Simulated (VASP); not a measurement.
# NaLaMgTeO6 (P1) in VASP: a series of runs, part 3 of 3

VASP 6.6.1. Earlier steps stand in the parts before.

**5. Molecular dynamics, PBEsol**

INCAR

```
PREC = Accurate ; ENCUT = 520
EDIFF = 1E-5 ; ISMEAR = -1
SIGMA = 0.05 ; LREAL = Auto
LASPH = T ; NELM = 100
ALGO = Normal ; ISIF = 2
LWAVE = F ; LCHARG = F
GGA = PS ; NBANDS = 78
IBRION = 0 ; NSW = 40
POTIM = 1.0 ; TEBEG = 500.0
TEEND = 500.0 ; ISYM = 0
NELMIN = 4 ; RANDOM_SEED = 332197 0 0
MDALGO = 2 ; SMASS = 0
```

KPOINTS

```
Automatic mesh
0
Gamma
  2 2 1
```

POSCAR

```
NaLaMgTeO6
1.0
    1.6263440000      2.8538620000      4.6749780000
    1.6263440000     -2.8538620000      4.6749780000
    9.8839480000      0.0000000000      0.0000000000
Na La Mg Te O
2 2 2 2 12
Direct
    0.3701290000      0.3701290000      0.8781260000
    0.8701290000      0.8701290000      0.3781260000
    0.1300585000      0.1300585000      0.6189785000
    0.6300585000      0.6300585000      0.1189785000
    0.0012770000      0.0012770000      0.9994900000
    0.5012770000      0.5012770000      0.4994900000
    0.2496025000      0.2496025000      0.2494915000
    0.7496025000      0.7496025000      0.7494915000
    0.3906650000      0.9106830000      0.3930330000
    0.5939255000      0.1006625000      0.1107215000
    0.1006625000      0.5939255000      0.1107215000
    0.9106830000      0.3906650000      0.3930330000
    0.0918415000      0.0918415000      0.1683545000
    0.4111555000      0.4111555000      0.3280495000
    0.8906650000      0.4106830000      0.8930330000
    0.0939255000      0.6006625000      0.6107215000
    0.6006625000      0.0939255000      0.6107215000
    0.4106830000      0.8906650000      0.8930330000
    0.5918415000      0.5918415000      0.6683545000
    0.9111555000      0.9111555000      0.8280495000
```

On the command line:

```console
> cat potpaw_PBE.64/Na_pv/POTCAR potpaw_PBE.64/La/POTCAR potpaw_PBE.64/Mg/POTCAR potpaw_PBE.64/Te/POTCAR potpaw_PBE.64/O/POTCAR > POTCAR
> mpirun -np 1 vasp_std > vasp.out
```

Wall time 23 min (1 thread of Intel Xeon 6975P-C (Granite Rapids), shared host); peak memory 0.54 GiB.

The path:
```tsv
step	potential energy change (eV)	largest force (eV/Å)	pressure (GPa)	volume (Å³)	temperature (K)
1	0.0000	0.6497	-11.73	263.74	499
2	0.0129	0.7563	-11.79	263.74	495
3	0.0295	0.8715	-11.83	263.74	488
4	0.0494	0.9711	-11.81	263.74	480
5	0.0719	1.0626	-11.75	263.74	472
6	0.0965	1.1439	-11.67	263.74	464
7	0.1229	1.2117	-11.58	263.74	455
8	0.1507	1.2668	-11.43	263.74	447
9	0.1797	1.3045	-11.30	263.74	440
10	0.2100	1.3806	-11.08	263.74	433
11	0.2413	1.5077	-10.91	263.74	427
12	0.2737	1.6305	-10.64	263.74	422
13	0.3072	1.7429	-10.44	263.74	418
14	0.3419	1.8515	-10.12	263.74	416
15	0.3780	1.9470	-9.89	263.74	414
16	0.4156	2.0333	-9.55	263.74	414
17	0.4546	2.1100	-9.27	263.74	414
18	0.4951	2.1711	-8.94	263.74	416
19	0.5372	2.2133	-8.63	263.74	419
20	0.5805	2.2419	-8.30	263.74	424
21	0.6250	2.2535	-7.98	263.74	430
22	0.6702	2.2429	-7.66	263.74	437
23	0.7158	2.2150	-7.36	263.74	446
24	0.7613	2.1668	-7.07	263.74	457
25	0.8062	2.1000	-6.79	263.74	470
26	0.8500	2.0160	-6.53	263.74	486
27	0.8922	1.9279	-6.29	263.74	503
28	0.9323	1.9433	-6.07	263.74	522
29	0.9698	2.0828	-5.89	263.74	543
30	1.0043	2.2178	-5.73	263.74	566
31	1.0356	2.3443	-5.60	263.74	589
32	1.0633	2.4583	-5.50	263.74	613
33	1.0875	2.5554	-5.45	263.74	636
34	1.1081	2.6271	-5.41	263.74	658
35	1.1253	2.6815	-5.42	263.74	676
36	1.1395	2.7128	-5.46	263.74	691
37	1.1511	2.7167	-5.52	263.74	700
38	1.1608	2.6967	-5.63	263.74	703
39	1.1692	2.6559	-5.71	263.74	700
40	1.1769	2.5918	-5.87	263.74	690
```

Caveat: the k mesh is coarse (spacing up to 0.67 Å⁻¹), so the values aren't converged; the PAW data sets were made with another functional, which shifts forces and pressure a little.

**6. Single point, PBEsol**

INCAR

```
  ALGO = Normal
  EDIFF = 1E-7
  ENCUT = 520
  GGA = PS
  ISIF = 2
  ISMEAR = -1
  LASPH = T
  LCHARG = F
  LREAL = Auto
  LWAVE = F
  NBANDS = 78
  NELM = 100
  PREC = Accurate
  SIGMA = 0.05
```

KPOINTS

```
k-points
0
Gamma
  2 2 1
```

POSCAR

```
NaLaMgTeO6
1.0
    1.6263440000      2.8538620000      4.6749780000
    1.6263440000     -2.8538620000      4.6749780000
    9.8839480000      0.0000000000      0.0000000000
Na La Mg Te O
2 2 2 2 12
Direct
    0.3698157325      0.3595139029      0.8869187822
    0.8530967729      0.8749969208      0.3551743888
    0.1056450892      0.1319603070      0.6373538074
    0.6520305011      0.6244888750      0.1102636691
    0.0354271355     -0.0508068870      1.0015848694
    0.4486480824      0.5457095381      0.5053175563
    0.2689809596      0.2316631076      0.2462963712
    0.7348013231      0.7699116403      0.7422660561
    0.4250413496      0.9138526516      0.3984033277
    0.6211702561      0.0480521445      0.1161797051
    0.1559368788      0.5463551962      0.1035650428
    0.9662069234      0.3866764485      0.3984891711
    0.1060848396      0.0703437982      0.1679557950
    0.4395031981      0.3998376501      0.3023025867
    0.9074607384      0.4223637014      0.8802098110
    0.0381745524      0.6801817693      0.5979397612
    0.5464067038      0.1361205722      0.6473906843
    0.4064148075      0.8740618065      0.9006021219
    0.5432835650      0.6346685023      0.6708093490
    0.8798610047      0.9182651041      0.8315228279
```

Potentials or basis: VASP PAW PBE potentials, release 64 (Na_pv, La, Mg, Te, O).

On the command line:

```console
> cat potpaw_PBE.64/Na_pv/POTCAR potpaw_PBE.64/La/POTCAR potpaw_PBE.64/Mg/POTCAR potpaw_PBE.64/Te/POTCAR potpaw_PBE.64/O/POTCAR > POTCAR
> mpirun -np 1 vasp_std > vasp.out
```

It took 3.1 min on 1 thread of Intel Xeon 6975P-C (Granite Rapids), shared host; peak memory 0.39 GiB.

The run converged. Its results:

```
Free energy            : -129.4872 eV
Pressure               : -6.8 GPa
Largest force          : 3.789 eV/Å
Band gap on the k mesh : 2.29 eV, direct
```

Forces in eV/Å, atoms in the order of the input:
```
Na  -0.242  0.226 -0.028
Na   0.155  0.169  0.188
La  -0.584  0.211  0.564
La  -0.560  0.155 -0.549
Mg   0.331 -0.863 -0.069
Mg  -0.184  0.721  0.083
Te   1.189  1.324 -0.593
Te   2.436 -1.152 -2.663
O   -0.389 -0.533 -0.757
O    0.040 -0.098 -0.014
O   -0.986 -1.298  0.016
O   -0.255 -0.367 -0.950
O    0.811 -0.103  0.704
O    1.058  0.214  1.106
O   -0.948 -0.252 -0.176
O   -1.209  1.363  0.904
O   -1.237 -1.029  0.198
O   -0.242  0.745  0.424
O    0.150  0.275  0.552
O    0.668  0.295  1.060
```

Stress tensor (GPa, compression positive):
```
-8.77 -0.45 -0.39
-0.45 -5.85  0.12
-0.39  0.12 -5.82
```

Levels at points of the mesh, in eV from the valence-band top:
```tsv
k point	band 60	band 61	band 62	band 63	band 64	band 65
(0.00, 0.00, 0.00)	-0.22	-0.16	0.00	2.29	3.47	4.14
(0.50, 0.00, 0.00)	-0.27	-0.20	-0.18	3.57	3.69	4.09
(0.00, 0.50, 0.00)	-0.45	-0.26	-0.04	3.60	3.72	4.19
(0.50, 0.50, 0.00)	-0.13	-0.09	-0.01	3.45	3.66	4.14
```

Caveat: the k mesh is coarse (spacing up to 0.67 Å⁻¹), so the values aren't converged; the PAW data sets were made with another functional, which shifts forces and pressure a little; spin-orbit coupling is left out, which moves the levels of the heavy elements. Expect the measured gap to be larger: semilocal functionals such as PBEsol lack the derivative discontinuity.
